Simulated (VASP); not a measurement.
# NbAu2 (P6/mmm) in VASP: notebook, part 7 of 7

VASP 6.6.1. Earlier steps stand in the parts before.

### 103 Equation of state, LDA, 16.19 Å³/atom

INCAR reads:

```
PREC = Accurate
ENCUT = 500
EDIFF = 1E-6
ISMEAR = 1
SIGMA = 0.1
LREAL = F
LASPH = T
NELM = 100
ALGO = Normal
ISIF = 2
LWAVE = F
LCHARG = F
ADDGRID = F
```

KPOINTS reads:

```
Automatic mesh
0
Gamma
  7 7 10
```

POSCAR reads:

```
NbAu2
1.0
    4.5634311595      0.0000000000      0.0000000000
   -2.2817155798      3.9520473125      0.0000000000
    0.0000000000      0.0000000000      2.6925233740
Au Nb
2 1
Direct
    0.6666666667      0.3333333333      0.5000000000
    0.3333333333      0.6666666667      0.5000000000
    0.0000000000      0.0000000000      0.0000000000
```

The run is started by

```console
cat potpaw_LDA.64/Au/POTCAR potpaw_LDA.64/Nb_sv/POTCAR > POTCAR
mpirun -np 1 vasp_std > vasp.out
```

Run time: 16 s. Hardware: 1 thread of Intel Xeon 6975P-C (Granite Rapids), shared host; peak memory 0.18 GiB.

The run converged, but some of its settings lie outside the range that counts as converged, so its numbers aren't taken as properties of the crystal.

Results:

| Quantity | Value |
| --- | --- |
| Free energy | -20.7775 eV |
| Pressure | 4.3 GPa |
| Band gap on the k mesh | none (metal or under the smearing width) |

### 104 Equation of state, LDA, 17.19 Å³/atom

INCAR is that of step 103.

KPOINTS is that of step 103.

POSCAR reads:

```
NbAu2
1.0
    4.6556465330      0.0000000000      0.0000000000
   -2.3278232665      4.0319081685      0.0000000000
    0.0000000000      0.0000000000      2.7469324446
Au Nb
2 1
Direct
    0.6666666667      0.3333333333      0.5000000000
    0.3333333333      0.6666666667      0.5000000000
    0.0000000000      0.0000000000      0.0000000000
```

The run is started by

```console
cat potpaw_LDA.64/Au/POTCAR potpaw_LDA.64/Nb_sv/POTCAR > POTCAR
mpirun -np 1 vasp_std > vasp.out
```

Wall time 17 s (1 thread of Intel Xeon 6975P-C (Granite Rapids), shared host); peak memory 0.18 GiB.

The run converged, but some of its settings lie outside the range that counts as converged, so its numbers aren't taken as properties of the crystal.

What came out:

```
Free energy            : -20.7362 eV
Pressure               : -8.2 GPa
Band gap on the k mesh : none (metal or under the smearing width)
```

### 105 Equation of state, LDA, 16.19 Å³/atom

Changes to INCAR since step 104:

```diff
@@ -1,2 +1,2 @@
-PREC = Accurate
+PREC = Low
 ENCUT = 500
```

KPOINTS is that of step 104.

POSCAR reads:

```
NbAu2
1.0
    4.5634311595      0.0000000000      0.0000000000
   -2.2817155798      3.9520473125      0.0000000000
    0.0000000000      0.0000000000      2.6925233740
Au Nb
2 1
Direct
    0.6666666667      0.3333333333      0.5000000000
    0.3333333333      0.6666666667      0.5000000000
    0.0000000000      0.0000000000      0.0000000000
```

Potentials or basis: VASP PAW LDA potentials, release 64 (Au, Nb_sv).

The run is started by

```console
cat potpaw_LDA.64/Au/POTCAR potpaw_LDA.64/Nb_sv/POTCAR > POTCAR
mpirun -np 1 vasp_std > vasp.out
```

Wall time 12 s (1 thread of Intel Xeon 6975P-C (Granite Rapids), shared host); peak memory 0.14 GiB.

The run converged, but some of its settings lie outside the range that counts as converged, so its numbers aren't taken as properties of the crystal.

What came out:

```
Free energy            : -20.7782 eV
Pressure               : 4.3 GPa
Band gap on the k mesh : none (metal or under the smearing width)
```

### 106 Equation of state, LDA, 17.19 Å³/atom

INCAR is that of step 105.

KPOINTS is that of step 105.

POSCAR reads:

```
NbAu2
1.0
    4.6556465330      0.0000000000      0.0000000000
   -2.3278232665      4.0319081685      0.0000000000
    0.0000000000      0.0000000000      2.7469324446
Au Nb
2 1
Direct
    0.6666666667      0.3333333333      0.5000000000
    0.3333333333      0.6666666667      0.5000000000
    0.0000000000      0.0000000000      0.0000000000
```

The run is started by

```console
cat potpaw_LDA.64/Au/POTCAR potpaw_LDA.64/Nb_sv/POTCAR > POTCAR
mpirun -np 1 vasp_std > vasp.out
```

Wall time 12 s (1 thread of Intel Xeon 6975P-C (Granite Rapids), shared host); peak memory 0.14 GiB.

The run converged, but some of its settings lie outside the range that counts as converged, so its numbers aren't taken as properties of the crystal.

Results:

```yaml
Free_energy: -20.7370 eV
Pressure: -8.2 GPa
Band_gap_on_the_k_mesh: none (metal or under the smearing width)
```

### 107 Equation of state, LDA, 16.19 Å³/atom

Changes to INCAR since step 106:

```diff
@@ -1,2 +1,2 @@
-PREC = Low
+PREC = Normal
 ENCUT = 500
```

KPOINTS is that of step 106.

POSCAR reads:

```
NbAu2
1.0
    4.5634311595      0.0000000000      0.0000000000
   -2.2817155798      3.9520473125      0.0000000000
    0.0000000000      0.0000000000      2.6925233740
Au Nb
2 1
Direct
    0.6666666667      0.3333333333      0.5000000000
    0.3333333333      0.6666666667      0.5000000000
    0.0000000000      0.0000000000      0.0000000000
```

The run is started by

```console
cat potpaw_LDA.64/Au/POTCAR potpaw_LDA.64/Nb_sv/POTCAR > POTCAR
mpirun -np 1 vasp_std > vasp.out
```

Wall time 12 s (1 thread of Intel Xeon 6975P-C (Granite Rapids), shared host); peak memory 0.15 GiB.

These settings aren't checked as converged: the numbers below hold their error.

What came out:

| Quantity | Value |
| --- | --- |
| Free energy | -20.7775 eV |
| Pressure | 4.3 GPa |
| Band gap on the k mesh | none (metal or under the smearing width) |

### 108 Equation of state, LDA, 17.19 Å³/atom

INCAR is that of step 107.

KPOINTS is that of step 107.

POSCAR reads:

```
NbAu2
1.0
    4.6556465330      0.0000000000      0.0000000000
   -2.3278232665      4.0319081685      0.0000000000
    0.0000000000      0.0000000000      2.7469324446
Au Nb
2 1
Direct
    0.6666666667      0.3333333333      0.5000000000
    0.3333333333      0.6666666667      0.5000000000
    0.0000000000      0.0000000000      0.0000000000
```

Potentials or basis: VASP PAW LDA potentials, release 64 (Au, Nb_sv).

The run is started by

```console
cat potpaw_LDA.64/Au/POTCAR potpaw_LDA.64/Nb_sv/POTCAR > POTCAR
mpirun -np 1 vasp_std > vasp.out
```

Wall time 12 s (1 thread of Intel Xeon 6975P-C (Granite Rapids), shared host); peak memory 0.16 GiB.

These settings aren't checked as converged: the numbers below hold their error.

What came out:

```yaml
Free_energy: -20.7362 eV
Pressure: -8.2 GPa
Band_gap_on_the_k_mesh: none (metal or under the smearing width)
```

### 109 Equation of state, LDA, 16.19 Å³/atom

INCAR reads:

```
PREC = Accurate
ENCUT = 500
EDIFF = 1E-6
ISMEAR = 1
SIGMA = 0.1
LREAL = Auto
LASPH = T
NELM = 100
ALGO = Normal
ISIF = 2
LWAVE = F
LCHARG = F
ADDGRID = F
```

KPOINTS is that of step 108.

POSCAR reads:

```
NbAu2
1.0
    4.5634311595      0.0000000000      0.0000000000
   -2.2817155798      3.9520473125      0.0000000000
    0.0000000000      0.0000000000      2.6925233740
Au Nb
2 1
Direct
    0.6666666667      0.3333333333      0.5000000000
    0.3333333333      0.6666666667      0.5000000000
    0.0000000000      0.0000000000      0.0000000000
```

The run is started by

```console
cat potpaw_LDA.64/Au/POTCAR potpaw_LDA.64/Nb_sv/POTCAR > POTCAR
mpirun -np 1 vasp_std > vasp.out
```

Wall time 36 s (1 thread of Intel Xeon 6975P-C (Granite Rapids), shared host); peak memory 0.16 GiB.

These settings aren't checked as converged: the numbers below hold their error.

What came out:

- Free energy: -20.7785 eV
- Pressure: 4.3 GPa
- Band gap on the k mesh: none (metal or under the smearing width)

### 110 Equation of state, LDA, 17.19 Å³/atom

INCAR is that of step 109.

KPOINTS is that of step 109.

POSCAR reads:

```
NbAu2
1.0
    4.6556465330      0.0000000000      0.0000000000
   -2.3278232665      4.0319081685      0.0000000000
    0.0000000000      0.0000000000      2.7469324446
Au Nb
2 1
Direct
    0.6666666667      0.3333333333      0.5000000000
    0.3333333333      0.6666666667      0.5000000000
    0.0000000000      0.0000000000      0.0000000000
```

The run is started by

```console
cat potpaw_LDA.64/Au/POTCAR potpaw_LDA.64/Nb_sv/POTCAR > POTCAR
mpirun -np 1 vasp_std > vasp.out
```

Run time: 34 s. Hardware: 1 thread of Intel Xeon 6975P-C (Granite Rapids), shared host; peak memory 0.16 GiB.

These settings aren't checked as converged: the numbers below hold their error.

What came out:

```yaml
Free_energy: -20.7372 eV
Pressure: -8.2 GPa
Band_gap_on_the_k_mesh: none (metal or under the smearing width)
```

### 111 Equation of state, LDA, 16.19 Å³/atom

Changes to INCAR since step 110:

```diff
@@ -2,6 +2,6 @@
 ENCUT = 500
-EDIFF = 1E-6
+EDIFF = 1E-4
 ISMEAR = 1
 SIGMA = 0.1
-LREAL = Auto
+LREAL = F
 LASPH = T
```

KPOINTS is that of step 110.

POSCAR reads:

```
NbAu2
1.0
    4.5634311595      0.0000000000      0.0000000000
   -2.2817155798      3.9520473125      0.0000000000
    0.0000000000      0.0000000000      2.6925233740
Au Nb
2 1
Direct
    0.6666666667      0.3333333333      0.5000000000
    0.3333333333      0.6666666667      0.5000000000
    0.0000000000      0.0000000000      0.0000000000
```

Potentials or basis: VASP PAW LDA potentials, release 64 (Au, Nb_sv).

The run is started by

```console
cat potpaw_LDA.64/Au/POTCAR potpaw_LDA.64/Nb_sv/POTCAR > POTCAR
mpirun -np 1 vasp_std > vasp.out
```

It took 13 s on 1 thread of Intel Xeon 6975P-C (Granite Rapids), shared host; peak memory 0.17 GiB.

The run converged, but some of its settings lie outside the range that counts as converged, so its numbers aren't taken as properties of the crystal.

Results:

* Free energy: -20.7775 eV
* Pressure: 4.2 GPa
* Band gap on the k mesh: none (metal or under the smearing width)

### 112 Equation of state, LDA, 17.19 Å³/atom

INCAR is that of step 111.

KPOINTS is that of step 111.

POSCAR reads:

```
NbAu2
1.0
    4.6556465330      0.0000000000      0.0000000000
   -2.3278232665      4.0319081685      0.0000000000
    0.0000000000      0.0000000000      2.7469324446
Au Nb
2 1
Direct
    0.6666666667      0.3333333333      0.5000000000
    0.3333333333      0.6666666667      0.5000000000
    0.0000000000      0.0000000000      0.0000000000
```

The run is started by

```console
cat potpaw_LDA.64/Au/POTCAR potpaw_LDA.64/Nb_sv/POTCAR > POTCAR
mpirun -np 1 vasp_std > vasp.out
```

Wall time 14 s (1 thread of Intel Xeon 6975P-C (Granite Rapids), shared host); peak memory 0.18 GiB.

These settings aren't checked as converged: the numbers below hold their error.

What came out:

| Quantity | Value |
| --- | --- |
| Free energy | -20.7362 eV |
| Pressure | -8.3 GPa |
| Band gap on the k mesh | none (metal or under the smearing width) |

### 113 Equation of state, LDA, 16.19 Å³/atom

Changes to INCAR since step 112:

```diff
@@ -1,4 +1,4 @@
 PREC = Accurate
-ENCUT = 500
-EDIFF = 1E-4
+ENCUT = 400
+EDIFF = 1E-6
 ISMEAR = 1
```

KPOINTS reads:

```
Automatic mesh
0
Gamma
  8 8 12
```

POSCAR reads:

```
NbAu2
1.0
    4.5634311595      0.0000000000      0.0000000000
   -2.2817155798      3.9520473125      0.0000000000
    0.0000000000      0.0000000000      2.6925233740
Au Nb
2 1
Direct
    0.6666666667      0.3333333333      0.5000000000
    0.3333333333      0.6666666667      0.5000000000
    0.0000000000      0.0000000000      0.0000000000
```

The run is started by

```console
cat potpaw_LDA.64/Au/POTCAR potpaw_LDA.64/Nb_sv/POTCAR > POTCAR
mpirun -np 1 vasp_std > vasp.out
```

Wall time 19 s (1 thread of Intel Xeon 6975P-C (Granite Rapids), shared host); peak memory 0.16 GiB.

The run converged, but some of its settings lie outside the range that counts as converged, so its numbers aren't taken as properties of the crystal.

Results:

```
Free energy            : -20.7622 eV
Pressure               : 4.1 GPa
Band gap on the k mesh : none (metal or under the smearing width)
```

### 114 Equation of state, LDA, 17.19 Å³/atom

INCAR is that of step 113.

KPOINTS is that of step 113.

POSCAR reads:

```
NbAu2
1.0
    4.6556465330      0.0000000000      0.0000000000
   -2.3278232665      4.0319081685      0.0000000000
    0.0000000000      0.0000000000      2.7469324446
Au Nb
2 1
Direct
    0.6666666667      0.3333333333      0.5000000000
    0.3333333333      0.6666666667      0.5000000000
    0.0000000000      0.0000000000      0.0000000000
```

Potentials or basis: VASP PAW LDA potentials, release 64 (Au, Nb_sv).

The run is started by

```console
cat potpaw_LDA.64/Au/POTCAR potpaw_LDA.64/Nb_sv/POTCAR > POTCAR
mpirun -np 1 vasp_std > vasp.out
```

Run time: 20 s. Hardware: 1 thread of Intel Xeon 6975P-C (Granite Rapids), shared host; peak memory 0.16 GiB.

These settings aren't checked as converged: the numbers below hold their error.

What came out:

```
Free energy            : -20.7200 eV
Pressure               : -8.4 GPa
Band gap on the k mesh : none (metal or under the smearing width)
```

### 115 Equation of state, LDA, 16.19 Å³/atom

Changes to INCAR since step 114:

```diff
@@ -1,3 +1,3 @@
 PREC = Accurate
-ENCUT = 400
+ENCUT = 600
 EDIFF = 1E-6
```

KPOINTS reads:

```
Automatic mesh
0
Gamma
  7 7 10
```

POSCAR reads:

```
NbAu2
1.0
    4.5634311595      0.0000000000      0.0000000000
   -2.2817155798      3.9520473125      0.0000000000
    0.0000000000      0.0000000000      2.6925233740
Au Nb
2 1
Direct
    0.6666666667      0.3333333333      0.5000000000
    0.3333333333      0.6666666667      0.5000000000
    0.0000000000      0.0000000000      0.0000000000
```

The run is started by

```console
cat potpaw_LDA.64/Au/POTCAR potpaw_LDA.64/Nb_sv/POTCAR > POTCAR
mpirun -np 1 vasp_std > vasp.out
```

It took 18 s on 1 thread of Intel Xeon 6975P-C (Granite Rapids), shared host; peak memory 0.2 GiB.

The run converged, but some of its settings lie outside the range that counts as converged, so its numbers aren't taken as properties of the crystal.

What came out:

| Quantity | Value |
| --- | --- |
| Free energy | -20.7772 eV |
| Pressure | 4.4 GPa |
| Band gap on the k mesh | none (metal or under the smearing width) |

### 116 Equation of state, LDA, 17.19 Å³/atom

INCAR is that of step 115.

KPOINTS is that of step 115.

POSCAR reads:

```
NbAu2
1.0
    4.6556465330      0.0000000000      0.0000000000
   -2.3278232665      4.0319081685      0.0000000000
    0.0000000000      0.0000000000      2.7469324446
Au Nb
2 1
Direct
    0.6666666667      0.3333333333      0.5000000000
    0.3333333333      0.6666666667      0.5000000000
    0.0000000000      0.0000000000      0.0000000000
```

The run is started by

```console
cat potpaw_LDA.64/Au/POTCAR potpaw_LDA.64/Nb_sv/POTCAR > POTCAR
mpirun -np 1 vasp_std > vasp.out
```

Run time: 23 s. Hardware: 1 thread of Intel Xeon 6975P-C (Granite Rapids), shared host; peak memory 0.2 GiB.

These settings aren't checked as converged: the numbers below hold their error.

Results:

| Quantity | Value |
| --- | --- |
| Free energy | -20.7359 eV |
| Pressure | -8.1 GPa |
| Band gap on the k mesh | none (metal or under the smearing width) |

### 117 Equation of state, LDA, 16.19 Å³/atom

Changes to INCAR since step 116:

```diff
@@ -1,3 +1,3 @@
 PREC = Accurate
-ENCUT = 600
+ENCUT = 500
 EDIFF = 1E-6
```

KPOINTS reads:

```
Automatic mesh
0
Gamma
  8 8 12
```

POSCAR reads:

```
NbAu2
1.0
    4.5634311595      0.0000000000      0.0000000000
   -2.2817155798      3.9520473125      0.0000000000
    0.0000000000      0.0000000000      2.6925233740
Au Nb
2 1
Direct
    0.6666666667      0.3333333333      0.5000000000
    0.3333333333      0.6666666667      0.5000000000
    0.0000000000      0.0000000000      0.0000000000
```

Potentials or basis: VASP PAW LDA potentials, release 64 (Au, Nb_sv).

The run is started by

```console
cat potpaw_LDA.64/Au/POTCAR potpaw_LDA.64/Nb_sv/POTCAR > POTCAR
mpirun -np 1 vasp_std > vasp.out
```

It took 24 s on 1 thread of Intel Xeon 6975P-C (Granite Rapids), shared host; peak memory 0.19 GiB.

These settings aren't checked as converged: the numbers below hold their error.

What came out:

- Free energy: -20.7613 eV
- Pressure: 4.2 GPa
- Band gap on the k mesh: none (metal or under the smearing width)

### 118 Equation of state, LDA, 17.19 Å³/atom

INCAR is that of step 117.

KPOINTS is that of step 117.

POSCAR reads:

```
NbAu2
1.0
    4.6556465330      0.0000000000      0.0000000000
   -2.3278232665      4.0319081685      0.0000000000
    0.0000000000      0.0000000000      2.7469324446
Au Nb
2 1
Direct
    0.6666666667      0.3333333333      0.5000000000
    0.3333333333      0.6666666667      0.5000000000
    0.0000000000      0.0000000000      0.0000000000
```

The run is started by

```console
cat potpaw_LDA.64/Au/POTCAR potpaw_LDA.64/Nb_sv/POTCAR > POTCAR
mpirun -np 1 vasp_std > vasp.out
```

Wall time 23 s (1 thread of Intel Xeon 6975P-C (Granite Rapids), shared host); peak memory 0.2 GiB.

These settings aren't checked as converged: the numbers below hold their error.

Results:

- Free energy: -20.7187 eV
- Pressure: -8.3 GPa
- Band gap on the k mesh: none (metal or under the smearing width)

### 119 For comparison

An earlier run on the cell as given: functional PBEsol; potentials or basis VASP PAW PBE potentials, release 64 (Au, Nb_sv); cutoff 520 eV; k mesh 7 × 7 × 10; occupations fermi-dirac, width 0.05 eV; no spin polarisation.

* Pressure: 1.3 GPa
* Band gap on the k mesh: none (metal or under the smearing width)
